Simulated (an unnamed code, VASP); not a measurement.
# Cross-check of CaF2 (Fluorite) between VASP and the unnamed code, part 2 of 3

Wanted: the spread between two codes on one cell, functional and k mesh. The cell is taken from a series of VASP runs on this material, whose earlier steps may have relaxed, scaled or displaced it; both programs get it as it stands.

VASP 6.6.1 and the unnamed code.

So far: Set-up; the unnamed code: zone-centre phonons, LDA.

## 3. VASP: zone-centre phonons, LDA

Level of this step: LDA; plane waves and PAW (Ca_sv, F) (VASP).

The same cell, functional (in two slightly different forms) and mesh now go to VASP, with its own data sets and cutoff.

Lines of VASP's logs that name or quote its potential files are left out.

Contents of INCAR:

```
SYSTEM = CaF2
PREC = Accurate
ENCUT = 520
EDIFF = 1E-08
NELM = 100
ISMEAR = 0
SIGMA = 0.03
LREAL = .FALSE.
ALGO = Normal
GGA = CA
NBANDS = 18
LORBIT = 11
LWAVE = .FALSE.
LCHARG = .FALSE.
KPAR = 2
IBRION = 8
LEPSILON = .TRUE.
ISIF = 2
```

Contents of POSCAR:

```
CaF2
1.0
    0.0000000000      2.7310000000      2.7310000000
    2.7310000000      0.0000000000      2.7310000000
    2.7310000000      2.7310000000      0.0000000000
Ca F
1 2
Direct
    0.0000000000      0.0000000000      0.0000000000
    0.7500000000      0.7500000000      0.7500000000
    0.2500000000      0.2500000000      0.2500000000
```

Contents of KPOINTS:

```
Automatic mesh
0
Gamma
8 8 8
0 0 0
```

PAW data sets: Ca_sv and F (LDA family, release 64).

Started as:

```console
$ mpirun -np 2 vasp_std
```

Output:

```text
[banner, memory and clock lines left out]
running    2 mpi-ranks, on    1 nodes
 distrk:  each k-point on    1 cores,    2 groups
 distr:  one band on    1 cores,    1 groups

 POSCAR found type information on POSCAR CaF
 POSCAR found :  2 types and       3 ions
 LDA part: xc-table for (Slater(with rela. corr.)+CA(PZ))
 , standard interpolation
 POSCAR, INCAR and KPOINTS ok, starting setup
 FFT: planning ... GRIDC
 FFT: planning ... GRID_SOFT
 FFT: planning ... GRID
 WAVECAR not read
 entering main loop
       N       E                     dE             d eps       ncg     rms          rms(c)
DAV:   1     0.215394908407E+03    0.21539E+03   -0.13717E+04  1044   0.135E+03
DAV:   2    -0.914605234197E+01   -0.22454E+03   -0.21904E+03  1280   0.358E+02
DAV:   3    -0.198660435395E+02   -0.10720E+02   -0.10678E+02  1158   0.841E+01
DAV:   4    -0.202362616910E+02   -0.37022E+00   -0.36996E+00  1680   0.125E+01
DAV:   5    -0.202397542174E+02   -0.34925E-02   -0.34923E-02  1172   0.132E+00    0.773E+00
DAV:   6    -0.190184274951E+02    0.12213E+01   -0.55830E+00  1084   0.163E+01    0.310E+00
DAV:   7    -0.189768719656E+02    0.41556E-01   -0.15485E-01  1222   0.376E+00    0.168E+00
DAV:   8    -0.189570681653E+02    0.19804E-01   -0.31814E-02  1310   0.198E+00    0.164E-01
DAV:   9    -0.189576987467E+02   -0.63058E-03   -0.44860E-03  1518   0.473E-01    0.116E-01
DAV:  10    -0.189578522700E+02   -0.15352E-03   -0.44529E-04  1156   0.186E-01    0.160E-02
DAV:  11    -0.189578553127E+02   -0.30427E-05   -0.20002E-05  1372   0.453E-02    0.818E-03
DAV:  12    -0.189578548771E+02    0.43560E-06   -0.56588E-06  1642   0.234E-02    0.402E-03
DAV:  13    -0.189578549109E+02   -0.33745E-07   -0.11929E-06  1150   0.107E-02    0.241E-03
DAV:  14    -0.189578548157E+02    0.95135E-07   -0.49983E-07  1136   0.519E-03    0.175E-04
DAV:  15    -0.189578548170E+02   -0.12769E-08   -0.11262E-08   848   0.113E-03
   1 F= -.18957855E+02 E0= -.18957855E+02  d E =-.269047E-14
 Linear response reoptimize wavefunctions to high precision
DAV:   1    -0.189578548172E+02   -0.17599E-09   -0.29726E-09   968   0.405E-04
DAV:   2    -0.189578548172E+02   -0.90949E-12   -0.20020E-10   562   0.113E-04
 Linear response G [H, r] |phi>, progress :
  Direction:   1
       N       E                     dE             d eps       ncg     rms
RMM:   1    -0.809812191557E+02   -0.80981E+02    0.53539E+02  1913   0.150E+02
RMM:   2    -0.818574304316E+02   -0.87621E+00   -0.12136E+01  1725   0.289E+01
RMM:   3    -0.825467633764E+02   -0.68933E+00   -0.38208E+00  2209   0.837E+00
RMM:   4    -0.826995941745E+02   -0.15283E+00   -0.72532E-01  2455   0.306E+00
RMM:   5    -0.827302764580E+02   -0.30682E-01   -0.12907E-01  2416   0.114E+00
RMM:   6    -0.827347028155E+02   -0.44264E-02   -0.27821E-02  2454   0.503E-01
RMM:   7    -0.827357799165E+02   -0.10771E-02   -0.54075E-03  2426   0.219E-01
RMM:   8    -0.827359833693E+02   -0.20345E-03   -0.12309E-03  2353   0.101E-01
RMM:   9    -0.827360308703E+02   -0.47501E-04   -0.10087E-03  2336   0.466E-02
RMM:  10    -0.827360490925E+02   -0.18222E-04   -0.10623E-02  2352   0.232E-02
RMM:  11    -0.827360506414E+02   -0.15489E-05   -0.70474E-03  2367   0.113E-02
RMM:  12    -0.827360517968E+02   -0.11554E-05   -0.55299E-03  2289   0.575E-03
RMM:  13    -0.827360527128E+02   -0.91601E-06   -0.32308E-03  2217   0.308E-03
RMM:  14    -0.827360526410E+02    0.71848E-07   -0.26742E-03  2059   0.184E-03
RMM:  15    -0.827360526693E+02   -0.28270E-07   -0.20010E-03  1902   0.120E-03
RMM:  16    -0.827360526041E+02    0.65182E-07   -0.18989E-03  1733   0.898E-04
RMM:  17    -0.827360526574E+02   -0.53371E-07   -0.17071E-03  1592   0.745E-04
RMM:  18    -0.827360525918E+02    0.65640E-07   -0.16972E-03  1442   0.669E-04
RMM:  19    -0.827360526470E+02   -0.55186E-07   -0.16059E-03  1322   0.631E-04
RMM:  20    -0.827360522206E+02    0.42643E-06   -0.16055E-03  1181   0.615E-04
RMM:  21    -0.827360523383E+02   -0.11780E-06   -0.15768E-03  1103   0.607E-04
RMM:  22    -0.827360522051E+02    0.13327E-06   -0.15585E-03  1042   0.606E-04
 Linear response G [H, r] |phi>, progress :
  Direction:   2
       N       E                     dE             d eps       ncg     rms
RMM:   1    -0.803726827200E+02   -0.80373E+02    0.55652E+02  1908   0.149E+02
RMM:   2    -0.809089501503E+02   -0.53627E+00   -0.12639E+01  1727   0.289E+01
RMM:   3    -0.815498987605E+02   -0.64095E+00   -0.35139E+00  2191   0.808E+00
RMM:   4    -0.816988458015E+02   -0.14895E+00   -0.68292E-01  2423   0.301E+00
RMM:   5    -0.817292190181E+02   -0.30373E-01   -0.12528E-01  2391   0.115E+00
RMM:   6    -0.817336994616E+02   -0.44804E-02   -0.26757E-02  2414   0.512E-01
RMM:   7    -0.817347783839E+02   -0.10789E-02   -0.70837E-03  2396   0.233E-01
RMM:   8    -0.817349926958E+02   -0.21431E-03    0.39603E-03  2320   0.109E-01
RMM:   9    -0.817350561489E+02   -0.63453E-04   -0.20220E-02  2304   0.522E-02
[...]
RMM:   8    -0.157127247679E+00    0.34640E-04   -0.39233E-05  4778   0.182E-02    0.311E-03
RMM:   9    -0.157131657509E+00   -0.44098E-05   -0.24770E-05  4948   0.842E-03    0.312E-03
RMM:  10    -0.157129655982E+00    0.20015E-05   -0.13345E-05  4847   0.442E-03    0.523E-03
RMM:  11    -0.157141358443E+00   -0.11702E-04   -0.56405E-06  4361   0.352E-03    0.133E-03
[...]
change of polarisation eV/A/(eV/A) component  2 :     0.001     0.296    -0.002
 dielectric tensor                  component  2 :     0.003     2.313    -0.010
 Linear response to external field, progress :
  Direction:   3
       N       E                     dE             d eps       ncg     rms          rms(c)
RMM:   1    -0.155648445748E+00   -0.15565E+00   -0.23157E-01  4512   0.363E+00
RMM:   2    -0.158641879878E+00   -0.29934E-02   -0.24902E-02  3940   0.793E-01    0.691E-01
RMM:   3    -0.151244941454E+00    0.73969E-02   -0.90900E-03  3812   0.709E-01    0.342E-01
RMM:   4    -0.153800434118E+00   -0.25555E-02   -0.48212E-03  4096   0.546E-01    0.101E-01
RMM:   5    -0.156630971139E+00   -0.28305E-02   -0.20007E-03  4373   0.248E-01    0.216E-02
RMM:   6    -0.157049834665E+00   -0.41886E-03   -0.43926E-04  4697   0.934E-02    0.115E-02
RMM:   7    -0.157161822296E+00   -0.11199E-03   -0.78328E-05  4648   0.400E-02    0.327E-03
RMM:   8    -0.157127208598E+00    0.34614E-04   -0.30064E-05  4811   0.185E-02    0.310E-03
RMM:   9    -0.157131186962E+00   -0.39784E-05   -0.16333E-05  4974   0.855E-03    0.322E-03
RMM:  10    -0.157129552102E+00    0.16349E-05   -0.96022E-06  4865   0.450E-03    0.538E-03
RMM:  11    -0.157141522214E+00   -0.11970E-04   -0.44184E-06  4366   0.363E-03    0.126E-03
RMM:  12    -0.157145085019E+00   -0.35628E-05   -0.24125E-06  4701   0.180E-03    0.648E-04
RMM:  13    -0.157146081267E+00   -0.99625E-06   -0.12580E-06  4779   0.693E-04    0.750E-04
RMM:  14    -0.157147347140E+00   -0.12659E-05   -0.59528E-07  4268   0.444E-04    0.645E-04
RMM:  15    -0.157147322645E+00    0.24495E-07   -0.28451E-07  4488   0.223E-04    0.434E-04
RMM:  16    -0.157146809147E+00    0.51350E-06   -0.15316E-07  4144   0.169E-04    0.199E-04
RMM:  17    -0.157146540279E+00    0.26887E-06   -0.58502E-08  3956   0.122E-04    0.503E-05
RMM:  18    -0.157146470132E+00    0.70146E-07   -0.12637E-08  3278   0.711E-05    0.202E-06
 change of polarisation eV/A/(eV/A) component  3 :    -0.000    -0.001     0.296
 dielectric tensor                  component  3 :    -0.001    -0.004     2.313
 Linear response DOF=           2
 Linear response progress:
  Degree of freedom:   1/  2
       N       E                     dE             d eps       ncg     rms          rms(c)
RMM:   1    -0.443744854471E+00   -0.44374E+00    0.18151E-01  2510   0.927E+00
RMM:   2    -0.406296433796E+00    0.37448E-01   -0.45476E-02  3305   0.191E+00    0.222E-01
RMM:   3    -0.407054565723E+00   -0.75813E-03   -0.19711E-02  4253   0.582E-01    0.159E-01
RMM:   4    -0.407417132491E+00   -0.36257E-03   -0.35107E-03  4654   0.249E-01    0.836E-02
RMM:   5    -0.407184481663E+00    0.23265E-03   -0.37510E-04  4343   0.114E-01    0.114E-02
RMM:   6    -0.407274470488E+00   -0.89989E-04   -0.17955E-04  4800   0.538E-02    0.117E-02
RMM:   7    -0.407267040634E+00    0.74299E-05   -0.31890E-05  4970   0.245E-02    0.842E-03
RMM:   8    -0.407243384513E+00    0.23656E-04   -0.11907E-05  4822   0.120E-02    0.505E-03
RMM:   9    -0.407222180362E+00    0.21204E-04   -0.60819E-06  4580   0.793E-03    0.984E-04
RMM:  10    -0.407221245782E+00    0.93458E-06   -0.36772E-06  5023   0.452E-03    0.395E-04
RMM:  11    -0.407223941398E+00   -0.26956E-05   -0.23694E-06  4906   0.270E-03    0.557E-04
RMM:  12    -0.407220829993E+00    0.31114E-05   -0.19879E-06  4758   0.193E-03    0.632E-05
RMM:  13    -0.407220907916E+00   -0.77924E-07   -0.16452E-06  5246   0.129E-03    0.904E-05
RMM:  14    -0.407220718739E+00    0.18918E-06   -0.44341E-07  5066   0.948E-04    0.122E-04
[...]
RMM:  20    -0.407221959290E+00   -0.23536E-06    0.26748E-07  4118   0.240E-04    0.606E-05
RMM:  21    -0.407222298555E+00   -0.33926E-06    0.26920E-07  4523   0.212E-04    0.248E-05
RMM:  22    -0.407222470459E+00   -0.17190E-06    0.27946E-07  4364   0.159E-04    0.821E-06
RMM:  23    -0.407222468617E+00    0.18426E-08    0.24786E-07  4444   0.122E-04    0.843E-06
RMM:  24    -0.407222474797E+00   -0.61805E-08    0.20736E-07  4355   0.966E-05    0.998E-06
RMM:  25    -0.407222488788E+00   -0.13991E-07    0.20207E-07  4177   0.797E-05    0.104E-05
RMM:  26    -0.407222486173E+00    0.26154E-08    0.18257E-07  3179   0.654E-05    0.122E-05
RMM:  27    -0.407222513022E+00   -0.26849E-07    0.16503E-07  4073   0.564E-05    0.104E-05
 first order change of Fermi-energy  -0.18771E-04
 force on displaced ion       1 direction 1 :  -3.885   0.000   0.000
 Born effective charge ion    1 direction 1 :   2.361   0.000   0.000
 Linear response progress:
  Degree of freedom:   2/  2
       N       E                     dE             d eps       ncg     rms          rms(c)
RMM:   1    -0.534272911940E+00   -0.53427E+00    0.50772E-01  6683   0.447E+00
RMM:   2    -0.523025696999E+00    0.11247E-01   -0.15881E-02  5693   0.930E-01    0.843E-02
RMM:   3    -0.524264987201E+00   -0.12393E-02   -0.14089E-03  6884   0.203E-01    0.443E-02
RMM:   4    -0.525859787170E+00   -0.15948E-02   -0.62978E-04  6695   0.128E-01    0.997E-03
RMM:   5    -0.525991810751E+00   -0.13202E-03   -0.20173E-04  8075   0.496E-02    0.391E-03
RMM:   6    -0.525965659977E+00    0.26151E-04   -0.30936E-05  8246   0.193E-02    0.156E-03
RMM:   7    -0.525955773506E+00    0.98865E-05   -0.51804E-06  8247   0.787E-03    0.516E-04
RMM:   8    -0.525955259272E+00    0.51423E-06   -0.99418E-07  8481   0.349E-03    0.226E-04
RMM:   9    -0.525955983528E+00   -0.72426E-06   -0.35124E-06  8353   0.157E-03    0.902E-05
RMM:  10    -0.525955850423E+00    0.13310E-06    0.50144E-07  8467   0.760E-04    0.427E-05
RMM:  11    -0.525955929312E+00   -0.78889E-07   -0.11692E-07  8826   0.364E-04    0.176E-05
RMM:  12    -0.525955970781E+00   -0.41469E-07    0.37524E-07  8689   0.179E-04    0.118E-05
RMM:  13    -0.525955838693E+00    0.13209E-06   -0.16506E-07  8638   0.884E-05    0.696E-06
RMM:  14    -0.525955891540E+00   -0.52847E-07    0.98944E-08  8912   0.440E-05    0.330E-06
RMM:  15    -0.525955926422E+00   -0.34882E-07   -0.28490E-08  8770   0.222E-05    0.122E-06
RMM:  16    -0.525955908494E+00    0.17928E-07    0.25057E-08  8498   0.112E-05    0.119E-06
RMM:  17    -0.525955910858E+00   -0.23643E-08   -0.76315E-09  8169   0.576E-06    0.700E-07
 first order change of Fermi-energy   0.40123E-04
 force on displaced ion       2 direction 1 :  -4.140   0.000   0.000
 Born effective charge ion    2 direction 1 :  -1.181   0.000   0.000
 Born effective charges drift removed
 Linear response finished
```

Hardware: 2 MPI ranks of Intel Xeon Platinum 8488C (Sapphire Rapids), shared host.

(Part 2 of 3 ends here.)

[Lines on the potential files, build, host, timing and source positions are cut from VASP's logs without a mark.]

[Logs are printed without paths, hosts, clocks, repeated set-up lines and the standing remarks that a program may print on its own settings, such as how far it seeks lower states.]

[Hosts, paths, dates, database ids (printed as entryN), source tags and the programs' standing remarks are cut or masked in the printed files.]
